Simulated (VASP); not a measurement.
# RbCdF3: time-dependent DFT spectra, part 2 of 5

Which functionals bind an exciton in RbCdF3? The cell has space group Pm-3m, a computed entry that need not be the common form of this compound. The start is a computed cell from the Materials Project.

VASP 6.6.1, plane waves and PAW; the level of theory is named at each step.

So far. Step 2 (Relaxation): The forces stay under 1e-4 eV/Å. Step 4 (Empty bands, functional LDA): WAVECAR now holds 40 bands for 42 electrons. Its independent-particle dielectric tensor has xx, yy, zz = 2.4, 2.4, 2.4 on this mesh, which isn't tested for convergence in mesh or bands and lacks local fields.

## Step 5: Casida equation on LDA

This step: time-dependent LDA, Casida form; plane waves and PAW (Cd, Rb_sv, F) (VASP 6.6.1).

The Casida equation, in the Tamm-Dancoff approximation (ANTIRES = 0), couples the pairs by a local exchange-correlation kernel; a semilocal kernel is short-ranged.

Input file INCAR:

```
SYSTEM = RbCdF3
PREC = Accurate
ENCUT = 420
ISMEAR = 0
SIGMA = 0.01
LREAL = .FALSE.
GGA = CA
NBANDS = 40
ALGO = TDHF
NBANDSO = 6
NBANDSV = 4
OMEGAMAX = 25
NEDOS = 1000
CSHIFT = 0.1
PRECFOCK = Fast
LWAVE = .FALSE.
LCHARG = .FALSE.
ANTIRES = 0
LFXC = .TRUE.
LADDER = .FALSE.
```

Input file POSCAR:

```
RbCdF3
1.0
    4.4249807300      0.0000000000      0.0000000000
    0.0000000000      4.4249807300      0.0000000000
    0.0000000000      0.0000000000      4.4249807300
Cd Rb F
1 1 3
Direct
    0.5000000000      0.5000000000      0.5000000000
    0.0000000000      0.0000000000      0.0000000000
    0.0000000000      0.5000000000      0.5000000000
    0.5000000000      0.0000000000      0.5000000000
    0.5000000000      0.5000000000      0.0000000000
```

Input file KPOINTS:

```
Automatic mesh
0
Gamma
4 4 4
0 0 0
```

Potentials, in the order of the species: Cd, Rb_sv and F (PBE family, release 64).

On the command line:

```sh
> mpirun -np 4 vasp_std
```

What it wrote:

```text
[banner, memory and clock lines left out]
running    4 mpi-ranks, on    1 nodes
 distrk:  each k-point on    4 cores,    1 groups
 distr:  one band on    1 cores,    4 groups

 POSCAR found type information on POSCAR CdRbF
 POSCAR found :  3 types and       5 ions
|                                                                             |
|               ----> ADVICE to this user running VASP <----                  |
|                                                                             |
|     You enforced a specific xc type in the INCAR file but a different       |
|     [... a line on the potential file left out ...]
|     I HOPE YOU KNOW WHAT YOU ARE DOING!                                     |
|                                                                             |

|                                                                             |
|           W    W    AA    RRRRR   N    N  II  N    N   GGGG   !!!           |
|           W    W   A  A   R    R  NN   N  II  NN   N  G    G  !!!           |
|           W    W  A    A  R    R  N N  N  II  N N  N  G       !!!           |
|           W WW W  AAAAAA  RRRRR   N  N N  II  N  N N  G  GGG   !            |
|           WW  WW  A    A  R   R   N   NN  II  N   NN  G    G                |
|           W    W  A    A  R    R  N    N  II  N    N   GGGG   !!!           |
|                                                                             |
|     The default for ENCUTGWSOFT is different in this version of VASP.       |
|     please manually set ENCUTGWSOFT =280 in the INCAR file.                 |
|                                                                             |

 LDA part: xc-table for (Slater(with rela. corr.)+CA(PZ))
 , standard interpolation
 found WAVECAR, reading the header
 POSCAR, INCAR and KPOINTS ok, starting setup
 FFT: planning ... GRIDC
 FFT: planning ... GRID_SOFT
 FFT: planning ... GRID
 reading WAVECAR
 the WAVECAR file was read successfully
 initial charge from wavefunction
 available memory per node:    161.49 GB, setting MAXMEM to    165367

 The Fermi energy was updated, please check that it is located mid-gap
 values below the HOMO (VB) or above the LUMO (CB) will cause erroneous energies
 E-fermi :  -0.4068

 the WAVEDER file was read successfully
 responsefunction array rank=     936
 LDA part: xc-table for (Slater(with rela. corr.)+CA(PZ))
 , standard interpolation

 min. memory requirement per mpi rank    102.5 MB, per node    409.9 MB

 Doing            0  frequencies on each core in blocks of            0
 parallelization over k-points
 Using distributed matrix
 Using distributed eigensolver
 allocating two-electron 4 orbital integral table    6    4    6    4
 BSE setting up matrix
 available memory per node:    161.40 GB, setting MAXMEM to    165272
 Calculate matrix elements of the BSE Hamiltonian:
 Workload is divided into blocks of two-electron 4 orbital integrals computed in
  parallel.
 Each block/integral has dimensions  of (   6,   4,   6,   4) orbitals
 Total number of blocks/integrals:                 2080
 Number of spins:                                     1
 Number of kpoints:                                  64
 Spin channel:                                        1
  Number of blocks of unoccupied bands:               1
  Number of blocks of occupied bands:                 1
 Number of rows/columns of blocks:                   64

                                                        Time (sec)
               Integrals                 Ranks       Real         CPU
  [         1 -        256/      2080]     4         1.12        0.00
  [       257 -        512/      2080]     4         2.09        0.00
  [       513 -        768/      2080]     4         3.05        0.00
  [       769 -       1024/      2080]     4         4.00        0.00
  [      1025 -       1280/      2080]     4         4.96        0.00
  [      1281 -       1536/      2080]     4         5.92        0.00
  [      1537 -       1792/      2080]     4         6.89        0.00
  [      1793 -       2048/      2080]     4         7.85        0.00
  [      2049 -       2080/      2080]     4         8.09        0.00

 BSE redistributing all elements
 BSE diagonalizing matrix PDSYEVX_ZHEEVX_DESC
 BSE calculating oscillator strength
```

Elapsed: 12 s, on 4 MPI ranks of AMD EPYC 7R43, shared host; peak memory 0.69 GiB.

From OUTCAR (step 5):

```text
   k-points           NKPTS =     10   k-points in BZ     NKDIM =     64   number of bands    NBANDS=     40

   NELECT =      42.0000    total number of electrons

 E-fermi :  -0.4068

[... 7 parts as in an earlier step ...]

[... 2 further parts left out ...]
```

Numbers from this step:

| Quantity | Value |
| --- | --- |
| lowest excitation | 4.457 eV |

The imaginary dielectric function has structure finer than the step of the table below, so its rows give means over 1 eV, whole bins alone (the curve runs from 0 to 25 eV). Peaks (eV: height): xx 4.4: 0.593, 5.7: 2.80, 6.3: 2.84, 7.4: 1.78, 8.0: 1.13, 9.2: 1.14, 10.2: 1.32; zz 4.4: 0.593, 5.7: 2.80, 6.3: 2.84, 7.4: 1.78, 8.0: 1.13, 9.2: 1.14, 10.2: 1.32.

From 6 filled and 4 empty bands alone, without any pair above OMEGAMAX = 25 eV, so strength is missing wherever others contribute; lines are broadened by CSHIFT, which also makes the tail under the first line. Imaginary dielectric function against photon energy; means over each step:

```csv
photon energy (eV),xx,zz
1,0.00257,0.00257
2,0.00621,0.00620
3,0.0140,0.0139
4,0.135,0.135
5,0.355,0.355
6,1.60,1.60
7,0.937,0.937
8,0.890,0.890
9,0.853,0.853
10,0.963,0.959
11,0.511,0.478
12,0.0522,0.0510
13,0.0130,0.0127
14,0.00717,0.00704
15,0.00467,0.00457
16,0.00329,0.00325
17,0.00246,0.00243
18,0.00189,0.00187
19,0.00151,0.00149
20,0.00122,0.00121
21,0.00101,1.0e-3
22,8.4e-4,8.4e-4
23,7.2e-4,7.1e-4
24,6.1e-4,6.0e-4
```

The lowest excitation lies at 4.457 eV, +3 meV against the direct gap of these orbitals. No second mesh in this session tests these energies, peaks and heights.

## Step 6: Random-phase approximation on LDA

This step: RPA spectrum on LDA; plane waves and PAW (Cd, Rb_sv, F) (VASP 6.6.1).

With the exchange-correlation kernel off, only the local fields remain: the random-phase approximation.

INCAR, as its differences from that of step 5:

```diff
@@ -18,3 +18,3 @@
 ANTIRES = 0
-LFXC = .TRUE.
+LFXC = .FALSE.
 LADDER = .FALSE.
```

POSCAR is that of step 5.

KPOINTS is that of step 5.

On the command line:

```sh
> mpirun -np 4 vasp_std
```

What it wrote:

```text
[banner, memory and clock lines left out]
 LDA part: xc-table for (Slater(with rela. corr.)+CA(PZ))
 , standard interpolation
 found WAVECAR, reading the header
 POSCAR, INCAR and KPOINTS ok, starting setup
 FFT: planning ... GRIDC
 FFT: planning ... GRID_SOFT
 FFT: planning ... GRID
 reading WAVECAR
 the WAVECAR file was read successfully
 initial charge from wavefunction
 available memory per node:    160.90 GB, setting MAXMEM to    164762

 Doing            0  frequencies on each core in blocks of            0
 parallelization over k-points
 Using distributed matrix
 Using distributed eigensolver
 allocating two-electron 4 orbital integral table    6    4    6    4
 BSE setting up matrix
 available memory per node:    160.93 GB, setting MAXMEM to    164794
 Calculate matrix elements of the BSE Hamiltonian:
 Workload is divided into blocks of two-electron 4 orbital integrals computed in
  parallel.
 Each block/integral has dimensions  of (   6,   4,   6,   4) orbitals
 Total number of blocks/integrals:                 2080
 Number of spins:                                     1
 Number of kpoints:                                  64
 Spin channel:                                        1
  Number of blocks of unoccupied bands:               1
  Number of blocks of occupied bands:                 1
 Number of rows/columns of blocks:                   64

                                                        Time (sec)
               Integrals                 Ranks       Real         CPU
  [         1 -        256/      2080]     4         1.13        0.00
  [       257 -        512/      2080]     4         2.25        0.00
  [       513 -        768/      2080]     4         3.36        0.00
  [       769 -       1024/      2080]     4         4.46        0.00
  [      1025 -       1280/      2080]     4         5.47        0.00
  [      1281 -       1536/      2080]     4         6.48        0.00
  [      1537 -       1792/      2080]     4         7.49        0.00
  [      1793 -       2048/      2080]     4         8.49        0.00
  [      2049 -       2080/      2080]     4         8.63        0.00

[... 7 parts as in an earlier step ...]
```

Wall time 13 s (4 MPI ranks); peak memory 0.67 GiB.

Parts of OUTCAR (step 6):

```text
   NELECT =      42.0000    total number of electrons

 E-fermi :  -0.4068

[... 8 parts as in an earlier step ...]

[... 2 further parts left out ...]
```

This step gave:

```yaml
lowest_excitation: 4.459 eV
```

The imaginary dielectric function has structure finer than the step of the table below, so its rows give means over 1 eV, whole bins alone (the curve runs from 0 to 25 eV). Peaks (eV: height): xx 5.7: 2.65, 6.3: 2.82, 7.4: 1.74, 8.0: 1.14, 9.3: 1.11, 10.2: 1.31, 11.0: 0.990; zz 4.4: 0.561, 5.7: 2.65, 6.3: 2.82, 7.4: 1.74, 8.0: 1.15, 9.3: 1.11, 10.2: 1.31.

From 6 filled and 4 empty bands alone, without any pair above OMEGAMAX = 25 eV, so strength is missing wherever others contribute; lines are broadened by CSHIFT, which also makes the tail under the first line. Table of imaginary dielectric function by photon energy; means over each step:

```csv
photon energy (eV),xx,zz
1,0.00250,0.00250
2,0.00602,0.00602
3,0.0134,0.0134
4,0.128,0.128
5,0.324,0.324
6,1.55,1.55
7,0.930,0.930
8,0.894,0.894
9,0.829,0.830
10,0.982,0.981
11,0.610,0.573
12,0.0576,0.0563
13,0.0139,0.0136
14,0.00753,0.00740
15,0.00485,0.00479
16,0.00341,0.00337
17,0.00253,0.00249
18,0.00195,0.00192
19,0.00154,0.00152
20,0.00125,0.00123
21,0.00103,0.00102
22,8.6e-4,8.5e-4
23,7.3e-4,7.3e-4
24,6.2e-4,6.1e-4
```

The lowest excitation lies at 4.459 eV, +4 meV against the direct gap of these orbitals. No second mesh in this session tests these energies, peaks and heights.

## Step 7: Orbitals for ground state at PBE0

This step: LDA; plane waves and PAW (Cd, Rb_sv, F) (VASP 6.6.1).

A hybrid converges faster from good orbitals, so a cheap LDA run writes WAVECAR first.

Input file INCAR:

```
SYSTEM = RbCdF3
PREC = Accurate
ENCUT = 420
EDIFF = 1E-05
NELM = 100
ISMEAR = 0
SIGMA = 0.01
LREAL = .FALSE.
ALGO = Normal
GGA = CA
NBANDS = 27
LORBIT = 11
LWAVE = .TRUE.
LCHARG = .FALSE.
KPAR = 4
```

POSCAR is that of step 6.

KPOINTS is that of step 6.

On the command line:

```sh
> mpirun -np 4 vasp_std
```

What it wrote:

```text
[... set-up lines as in an earlier step ...]
 entering main loop
       N       E                     dE             d eps       ncg     rms          rms(c)
[... 12 cycles as in an earlier step ...]
DAV:  13    -0.218832173208E+02    0.10587E-05   -0.69453E-06   341   0.206E-02
   1 F= -.21883217E+02 E0= -.21883217E+02  d E =-.671588E-30
 writing wavefunctions
```

Run time: 9 s. Hardware: 4 MPI ranks; peak memory 0.51 GiB; 33 s of CPU time.

Parts of OUTCAR (step 7):

```text
   NELECT =      42.0000    total number of electrons

 E-fermi :  -1.7769

 k-point     1 :       0.0000    0.0000    0.0000
  band No.  band energies     occupation
    ...
     17      -3.5575      2.00000
     18      -3.5575      2.00000
     19      -3.4145      2.00000
     20      -3.4145      2.00000
     21      -3.4145      2.00000
     22       1.0406      0.00000
     23       6.0542      0.00000
     24       6.0542      0.00000
     25       6.8378      0.00000
     26       8.7488      0.00000
    ...

  Total       -4.3515531     -4.3515531     -4.3515531     -0.0000000      0.0000000     -0.0000000
  in kB      -80.4675385    -80.4675385    -80.4675385     -0.0000000      0.0000000     -0.0000000
  external PRESSURE =     -80.4675385 kB  Pullay stress =       0.0000000 kB

  FREE ENERGIE OF THE ION-ELECTRON SYSTEM (eV)
  ---------------------------------------------------
  free  energy   TOTEN  =       -21.8832173208 eV

  energy  without entropy=      -21.8832173208  energy(sigma->0) =      -21.88321732

[... 9 parts as in an earlier step ...]

[... 9 further parts left out ...]
```

This step gave:

| Item | Value |
| --- | --- |
| pressure | -8.047 GPa |
| gap on the k-mesh | 2.896 eV |
| least direct gap on the k-mesh | 4.455 eV |

The run ends at a pressure of -8.05 GPa.

## Step 8: Ground state at PBE0

This step: PBE0; plane waves and PAW (Cd, Rb_sv, F) (VASP 6.6.1).

The orbitals come from a self-consistent PBE0 run. EDIFF is tight for accurate orbitals, and a narrow smearing avoids fractional occupations.

Input file INCAR:

```
SYSTEM = RbCdF3
PREC = Accurate
ENCUT = 420
EDIFF = 1E-08
NELM = 100
ISMEAR = 0
SIGMA = 0.01
LREAL = .FALSE.
ALGO = Normal
LHFCALC = .TRUE.
AEXX = 0.25
GGA = PE
LASPH = .TRUE.
NBANDS = 27
PRECFOCK = Fast
LORBIT = 11
LWAVE = .TRUE.
LCHARG = .FALSE.
KPAR = 4
```

POSCAR is that of step 7.

KPOINTS is that of step 7.

The run starts from files that an earlier step left in the folder.

On the command line:

```sh
> mpirun -np 4 vasp_std
```

What it wrote:

```text
[banner, memory and clock lines left out]
running    4 mpi-ranks, on    1 nodes
 distrk:  each k-point on    1 cores,    4 groups
 distr:  one band on    1 cores,    1 groups

 POSCAR found type information on POSCAR CdRbF
 POSCAR found :  3 types and       5 ions
 LDA part: xc-table for (Slater+PW92), standard interpolation
 found WAVECAR, reading the header
 POSCAR, INCAR and KPOINTS ok, starting setup
 FFT: planning ... GRIDC
 FFT: planning ... GRID_SOFT
 FFT: planning ... GRID
 reading WAVECAR
 the WAVECAR file was read successfully
 initial charge from wavefunction
 entering main loop
       N       E                     dE             d eps       ncg     rms          rms(c)
DAV:   1    -0.258629908879E+02   -0.25863E+02   -0.26966E+00   565   0.123E+01    0.290E+00
DAV:   2    -0.257801213674E+02    0.82870E-01   -0.20972E-01   577   0.374E+00    0.144E+00
DAV:   3    -0.257628317325E+02    0.17290E-01   -0.11421E-01   628   0.240E+00    0.757E-01
DAV:   4    -0.257642378885E+02   -0.14062E-02   -0.71189E-03   637   0.832E-01    0.485E-01
DAV:   5    -0.257634071304E+02    0.83076E-03   -0.18903E-03   639   0.472E-01    0.293E-01
DAV:   6    -0.257633536256E+02    0.53505E-04   -0.41291E-04   594   0.165E-01    0.178E-01
DAV:   7    -0.257633169183E+02    0.36707E-04   -0.23216E-05   698   0.589E-02    0.104E-01
DAV:   8    -0.257633083827E+02    0.85356E-05   -0.21701E-05   618   0.376E-02    0.624E-02
DAV:   9    -0.257633087768E+02   -0.39408E-06   -0.55195E-06   626   0.213E-02    0.394E-02
DAV:  10    -0.257633096081E+02   -0.83129E-06   -0.17520E-06   608   0.132E-02    0.244E-02
DAV:  11    -0.257633103001E+02   -0.69203E-06   -0.71490E-07   618   0.788E-03    0.149E-02
DAV:  12    -0.257633107168E+02   -0.41670E-06   -0.29063E-07   605   0.463E-03    0.908E-03
DAV:  13    -0.257633109448E+02   -0.22801E-06   -0.13438E-07   627   0.303E-03    0.560E-03
DAV:  14    -0.257633110619E+02   -0.11707E-06   -0.60049E-08   605   0.205E-03    0.347E-03
DAV:  15    -0.257633111186E+02   -0.56716E-07   -0.26958E-08   600   0.138E-03    0.215E-03
DAV:  16    -0.257633111451E+02   -0.26528E-07   -0.11786E-08   445   0.914E-04    0.133E-03
DAV:  17    -0.257633111567E+02   -0.11555E-07   -0.63036E-09   440   0.692E-04    0.822E-04
DAV:  18    -0.257633111615E+02   -0.48844E-08   -0.28029E-09   404   0.455E-04
   1 F= -.25763311E+02 E0= -.25763311E+02  d E =-.305377E-19
 writing wavefunctions
```

Run time: 11 min. Hardware: 4 MPI ranks; peak memory 0.68 GiB; 41 min of CPU time.

Parts of OUTCAR (step 8):

```text
   k-points           NKPTS =     10   k-points in BZ     NKDIM =     64   number of bands    NBANDS=     27

   NELECT =      42.0000    total number of electrons

  exchange ACFDT corr.  =         0.00000000  see jH, gK, PRB 81, 115126

 E-fermi :  -3.1972

 k-point     1 :       0.0000    0.0000    0.0000
  band No.  band energies     occupation
    ...
     17      -5.2047      2.00000
     18      -5.2047      2.00000
     19      -4.9929      2.00000
     20      -4.9929      2.00000
     21      -4.9929      2.00000
     22       2.6932      0.00000
     23       7.5325      0.00000
     24       7.5325      0.00000
     25       8.6719      0.00000
     26      10.2768      0.00000
    ...

 POSITION                                       TOTAL-FORCE (eV/Angst)
 -----------------------------------------------------------------------------------
      2.21249      2.21249      2.21249         0.000000      0.000000      0.000000
      0.00000      0.00000      0.00000         0.000000      0.000000      0.000000
      0.00000      2.21249      2.21249         0.000000      0.000000      0.000000
      2.21249      0.00000      2.21249         0.000000      0.000000      0.000000
      2.21249      2.21249      0.00000         0.000000      0.000000      0.000000
 -----------------------------------------------------------------------------------
    total drift:                               -0.000000      0.000000     -0.000000

  FREE ENERGIE OF THE ION-ELECTRON SYSTEM (eV)
  ---------------------------------------------------
  free  energy   TOTEN  =       -25.7633111615 eV

  energy  without entropy=      -25.7633111615  energy(sigma->0) =      -25.76331116

[... 7 parts as in an earlier step ...]

[... 9 further parts left out ...]
```

Numbers from this step:

* free energy (TOTEN): -25.76 eV
* Fermi energy: -3.197 eV
* gap on the k-mesh: 5.951 eV
* least direct gap on the k-mesh: 7.686 eV

## Step 9: Empty bands, functional PBE0

ALGO = Exact diagonalises the converged Hamiltonian in one step, and LOPTICS writes the k-derivatives of the orbitals (WAVEDER), which give the transition dipoles.

Input file INCAR:

```
SYSTEM = RbCdF3
PREC = Accurate
ENCUT = 420
ISMEAR = 0
SIGMA = 0.01
LREAL = .FALSE.
LHFCALC = .TRUE.
AEXX = 0.25
GGA = PE
LASPH = .TRUE.
NBANDS = 40
PRECFOCK = Fast
ALGO = Exact
NELM = 1
LWAVE = .TRUE.
LCHARG = .FALSE.
LOPTICS = .TRUE.
NEDOS = 1000
CSHIFT = 0.1
```

POSCAR is that of step 8.

KPOINTS is that of step 8.

The run starts from files that an earlier step left in the folder.

On the command line:

```sh
> mpirun -np 4 vasp_std
```

What it wrote:

```text
[banner, memory and clock lines left out]
running    4 mpi-ranks, on    1 nodes
[...]
LDA part: xc-table for (Slater+PW92), standard interpolation
 found WAVECAR, reading the header
  number of bands has changed, file:    27 present:    40
  trying to continue reading WAVECAR, but it might fail
 POSCAR, INCAR and KPOINTS ok, starting setup
[...]
reading WAVECAR
 random initialization beyond band           27
 the WAVECAR file was read successfully
 initial charge from wavefunction
 entering main loop
       N       E                     dE             d eps       ncg     rms          rms(c)
DIA:   1    -0.257633111652E+02   -0.25763E+02    0.00000E+00     0   0.000E+00
   1 F= -.25763311E+02 E0= -.25763311E+02  d E =-.719929E-17
 writing wavefunctions
 optical routines
 imaginary and real dielectric function
 recalculating local potential from charge density
 direction            1
 direction            2
 direction            3
```

The job ended after 41 min (4 MPI ranks; peak memory 1.6 GiB).

OUTCAR, selected parts (step 9):

```text
 POSITION                                       TOTAL-FORCE (eV/Angst)
 -----------------------------------------------------------------------------------
      2.21249      2.21249      2.21249         0.000000      0.000000      0.000000
      0.00000      0.00000      0.00000         0.000000      0.000000      0.000000
      0.00000      2.21249      2.21249         0.000000      0.000000      0.000000
      2.21249      0.00000      2.21249         0.000000      0.000000      0.000000
      2.21249      2.21249      0.00000         0.000000      0.000000      0.000000
 -----------------------------------------------------------------------------------
    total drift:                                0.000000     -0.000000      0.000000

  FREE ENERGIE OF THE ION-ELECTRON SYSTEM (eV)
  ---------------------------------------------------
  free  energy   TOTEN  =       -25.7633111652 eV

  energy  without entropy=      -25.7633111652  energy(sigma->0) =      -25.76331117

[... 2 parts as in an earlier step ...]

[... 1 further part left out ...]
[key lines of the parts left out:]
E-fermi :  -3.2018
```

[end of part 2 of 5]

[Lines on the potential files, build, host, timing and source positions are cut from VASP's logs without a mark.]

[Logs are printed without paths, hosts, clocks, repeated set-up lines and the standing remarks that a program may print on its own settings, such as how far it seeks lower states.]

[Hosts, paths, dates, database ids (printed as entryN), source tags and the programs' standing remarks are cut or masked in the printed files.]

[Pressures printed for these runs are not shown converged in the cutoff: they can be off by several GPa and have the wrong sign.]

[In band tables of VASP the shares of atoms and orbitals are scaled to a sum of 1 inside the atoms' spheres.]
